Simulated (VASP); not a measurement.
# Mg2Zn (P-3m1) in VASP: further runs, part 2 of 2

VASP 6.6.1.

### Step 5. Single point, PBEsol

This run uses another cell than the first one, of 21.00 Å³/atom.

Input file INCAR:

```
PREC = Accurate ; ENCUT = 520
EDIFF = 1E-6 ; ISMEAR = 1
SIGMA = 0.15 ; LREAL = F
LASPH = T ; NELM = 80
ALGO = Normal ; ISIF = 2
LWAVE = F ; LCHARG = F
GGA = PS ; NBANDS = 25
```

Input file KPOINTS:

```
Automatic mesh
0
Gamma
  9 9 2
```

Input file POSCAR:

```
Mg2Zn
1.0
    3.0941776745      0.0000000000      0.0000000000
   -1.5470883307      2.6796364123      0.0000000000
    0.0000000000      0.0000000000     15.1995784685
Mg Zn
4 2
Direct
    0.6666666667      0.3333333333      0.7757830000
    0.3333333333      0.6666666667      0.5913800000
    0.6666666667      0.3333333333      0.4086200000
    0.3333333333      0.6666666667      0.2242170000
    0.3333333333      0.6666666667      0.9312360000
    0.6666666667      0.3333333333      0.0687640000
```

Started as:

```sh
> cat potpaw_PBE.64/Mg/POTCAR potpaw_PBE.64/Zn/POTCAR > POTCAR
> mpirun -np 1 vasp_std > vasp.out
```

It took 1.8 min on 1 thread of Intel Xeon 8259CL, shared host; peak memory 0.28 GiB.

The run converged. Its results:

| Property | Result |
| --- | --- |
| Free energy | -9.7092 eV |
| Pressure | -2.9 GPa |
| Largest force | 0.131 eV/Å |
| Band gap on the k mesh | zero (bands 16 and 17 overlap by 2.65 eV) |

Forces in eV/Å, atoms in the order of the input:
```
Mg   0.000  0.000  0.070
Mg   0.000  0.000  0.063
Mg   0.000  0.000 -0.063
Mg   0.000  0.000 -0.070
Zn   0.000  0.000  0.131
Zn   0.000  0.000 -0.131
```

Stress tensor (GPa, compression positive):
```
-1.69  0.00  0.00
 0.00 -1.69  0.00
 0.00  0.00 -5.44
```

Levels at points of the mesh, in eV from the Fermi level:
| k point | band 14 | band 15 | band 16 | band 17 | band 18 | band 19 |
| --- | --- | --- | --- | --- | --- | --- |
| (0.00, 0.00, 0.00) | -4.84 | -4.75 | -1.80 | -1.43 | 2.52 | 3.14 |
| (0.00, 0.00, 0.50) | -5.78 | -3.43 | -3.30 | 0.17 | 0.75 | 5.20 |

Caveat: the PAW data sets were made with another functional, which shifts forces and pressure a little.

### Step 6. Single point, PBEsol

This run uses another cell than the first one, of 21.41 Å³/atom.

Input file INCAR:

```
PREC = Accurate ; ENCUT = 520
EDIFF = 1E-7 ; ISMEAR = 1
SIGMA = 0.15 ; LREAL = F
LASPH = T ; NELM = 100
ALGO = Normal ; ISIF = 2
LWAVE = F ; LCHARG = F
GGA = PS ; NBANDS = 25
```

Input file KPOINTS:

```
regular mesh
0
Gamma
  9 9 2
```

Edit POSCAR of step 5 so:

```diff
@@ -2,5 +2,5 @@
 1.0
-    3.0941776745      0.0000000000      0.0000000000
-   -1.5470883307      2.6796364123      0.0000000000
-    0.0000000000      0.0000000000     15.1995784685
+    3.1138863439      0.0000000000      0.0000000000
+   -1.5569426622      2.6967046204      0.0000000000
+    0.0000000000      0.0000000000     15.2963936804
 Mg Zn
```

Potentials or basis: VASP PAW PBE potentials, release 64 (Mg, Zn).

Started as:

```sh
> cat potpaw_PBE.64/Mg/POTCAR potpaw_PBE.64/Zn/POTCAR > POTCAR
> mpirun -np 1 vasp_std > vasp.out
```

OUTCAR:

```text
PREC = Accurate
   ENCUT = 520
   EDIFF = 1E-7
   ISMEAR = 1
   LREAL = F
   LASPH = T
   NELM = 100
   ISIF = 2
   GGA = PS

 ion  position               nearest neighbor table
   1  0.667  0.333  0.776-   5 2.98   5 2.98   5 2.98   2 3.34   2 3.34   2 3.34
   2  0.333  0.667  0.591-   3 3.32   3 3.32   3 3.32   1 3.34   1 3.34   1 3.34
   3  0.667  0.333  0.409-   2 3.32   2 3.32   2 3.32   4 3.34   4 3.34   4 3.34
   4  0.333  0.667  0.224-   6 2.98   6 2.98   6 2.98   3 3.34   3 3.34   3 3.34
   5  0.333  0.667  0.931-   6 2.77   6 2.77   6 2.77   1 2.98   1 2.98   1 2.98
   6  0.667  0.333  0.069-   5 2.77   5 2.77   5 2.77   4 2.98   4 2.98   4 2.98
[... 878 lines left out ...]
  Total       -1.8328948     -1.8328947     -4.8166055     -0.0000003      0.0000000      0.0000000
  in kB      -22.8624588    -22.8624578    -60.0795228     -0.0000043      0.0000000      0.0000000
  external PRESSURE =     -35.2681465 kB  Pullay stress =       0.0000000 kB

 VOLUME and BASIS-vectors are now :
 -----------------------------------------------------------------------------
  energy-cutoff  :      520.00
  volume of cell :      128.45
      direct lattice vectors                 reciprocal lattice vectors
     3.113886344  0.000000000  0.000000000     0.321142100  0.185411421  0.000000000
    -1.556942662  2.696704620  0.000000000     0.000000000  0.370822964  0.000000000
     0.000000000  0.000000000 15.296393680     0.000000000  0.000000000  0.065374886

 POSITION                                       TOTAL-FORCE (eV/Angst)
 -----------------------------------------------------------------------------------
      1.55694      0.89890     11.86668        -0.000000      0.000000      0.081360
      0.00000      1.79780      9.04598        -0.000000      0.000000      0.061176
      1.55694      0.89890      6.25041        -0.000000      0.000000     -0.061176
      0.00000      1.79780      3.42971        -0.000000     -0.000000     -0.081360
      0.00000      1.79780     14.24455         0.000000      0.000000      0.142096
      1.55694      0.89890      1.05184         0.000000     -0.000000     -0.142096
 -----------------------------------------------------------------------------------
    total drift:                                0.000000     -0.000000      0.000000

  FREE ENERGIE OF THE ION-ELECTRON SYSTEM (eV)
  ---------------------------------------------------
  free  energy   TOTEN  =        -9.6602451801 eV

  energy  without entropy=       -9.6571847027  energy(sigma->0) =       -9.65922502
```

OSZICAR:

```text
N       E                     dE             d eps       ncg     rms          rms(c)
DAV:   1     0.132320619380E+03    0.13232E+03   -0.13274E+04  1200   0.125E+03
DAV:   2    -0.372079493278E+01   -0.13604E+03   -0.12964E+03  1217   0.259E+02
DAV:   3    -0.987859485406E+01   -0.61578E+01   -0.60331E+01  1494   0.592E+01
DAV:   4    -0.996103948237E+01   -0.82445E-01   -0.82262E-01  1348   0.630E+00
DAV:   5    -0.996209375882E+01   -0.10543E-02   -0.10542E-02  1515   0.694E-01    0.314E+00
DAV:   6    -0.979716085502E+01    0.16493E+00   -0.16290E+00  1497   0.225E+01    0.287E+00
DAV:   7    -0.968785642363E+01    0.10930E+00   -0.23069E-01  1485   0.444E+00    0.172E+00
DAV:   8    -0.967604907279E+01    0.11807E-01   -0.32741E-02  1451   0.139E+00    0.107E+00
DAV:   9    -0.966058243045E+01    0.15467E-01   -0.15822E-02  1457   0.834E-01    0.954E-02
DAV:  10    -0.966026875156E+01    0.31368E-03   -0.23882E-03  1463   0.395E-01    0.299E-02
DAV:  11    -0.966024719751E+01    0.21554E-04   -0.19480E-04  1398   0.886E-02    0.157E-02
DAV:  12    -0.966024535396E+01    0.18435E-05   -0.15548E-05  1471   0.351E-02    0.319E-03
DAV:  13    -0.966024527889E+01    0.75071E-07   -0.18938E-06  1425   0.814E-03    0.170E-03
DAV:  14    -0.966024518011E+01    0.98777E-07   -0.87587E-08  1001   0.179E-03
   1 F= -.96602452E+01 E0= -.96592250E+01  d E =-.306048E-02
```

Run time: 2.3 min. Hardware: 1 thread of Intel Xeon 8259CL, shared host; peak memory 0.28 GiB.

Results:

* Free energy: -9.6602 eV
* Pressure: -3.5 GPa
* Largest force: 0.142 eV/Å
* Band gap on the k mesh: zero (bands 16 and 17 overlap by 2.65 eV)

Forces on the atoms (eV/Å):
```
Mg   0.000  0.000  0.081
Mg   0.000  0.000  0.061
Mg   0.000  0.000 -0.061
Mg   0.000  0.000 -0.081
Zn   0.000  0.000  0.142
Zn   0.000  0.000 -0.142
```

Caveat: the cell stands under tension; the PAW data sets were made with another functional, which shifts forces and pressure a little.

### Step 7. Summary

```tsv
cell	gap on the mesh (eV)	pressure (GPa)	largest force (eV/Å)
a = 3.033, b = 3.033, c = 14.901 Å, angles 90.0, 90.0, 120.0°, 6 atoms	none	-0.7	0.09
a = 3.054, b = 3.054, c = 15.002 Å, angles 90.0, 90.0, 120.0°, 6 atoms	none	-1.5	0.10
a = 3.074, b = 3.074, c = 15.102 Å, angles 90.0, 90.0, 120.0°, 6 atoms	none	-2.3	0.12
a = 3.094, b = 3.094, c = 15.200 Å, angles 90.0, 90.0, 120.0°, 6 atoms	none	-2.9	0.13
a = 3.114, b = 3.114, c = 15.296 Å, angles 90.0, 90.0, 120.0°, 6 atoms	none	-3.5	0.14
```

Alike in all rows: task single point; level PBEsol; potentials or basis VASP PAW PBE potentials, release 64 (Mg, Zn); no spin polarisation; k mesh 9 × 9 × 2; cutoff (eV) 520; smearing methfessel-paxton 0.15 eV.

Caveats: the PAW data sets were made with another functional, which shifts forces and pressure a little; the cell stands under tension (at least some runs).

Absolute energies hang on the potentials; compare differences alone.
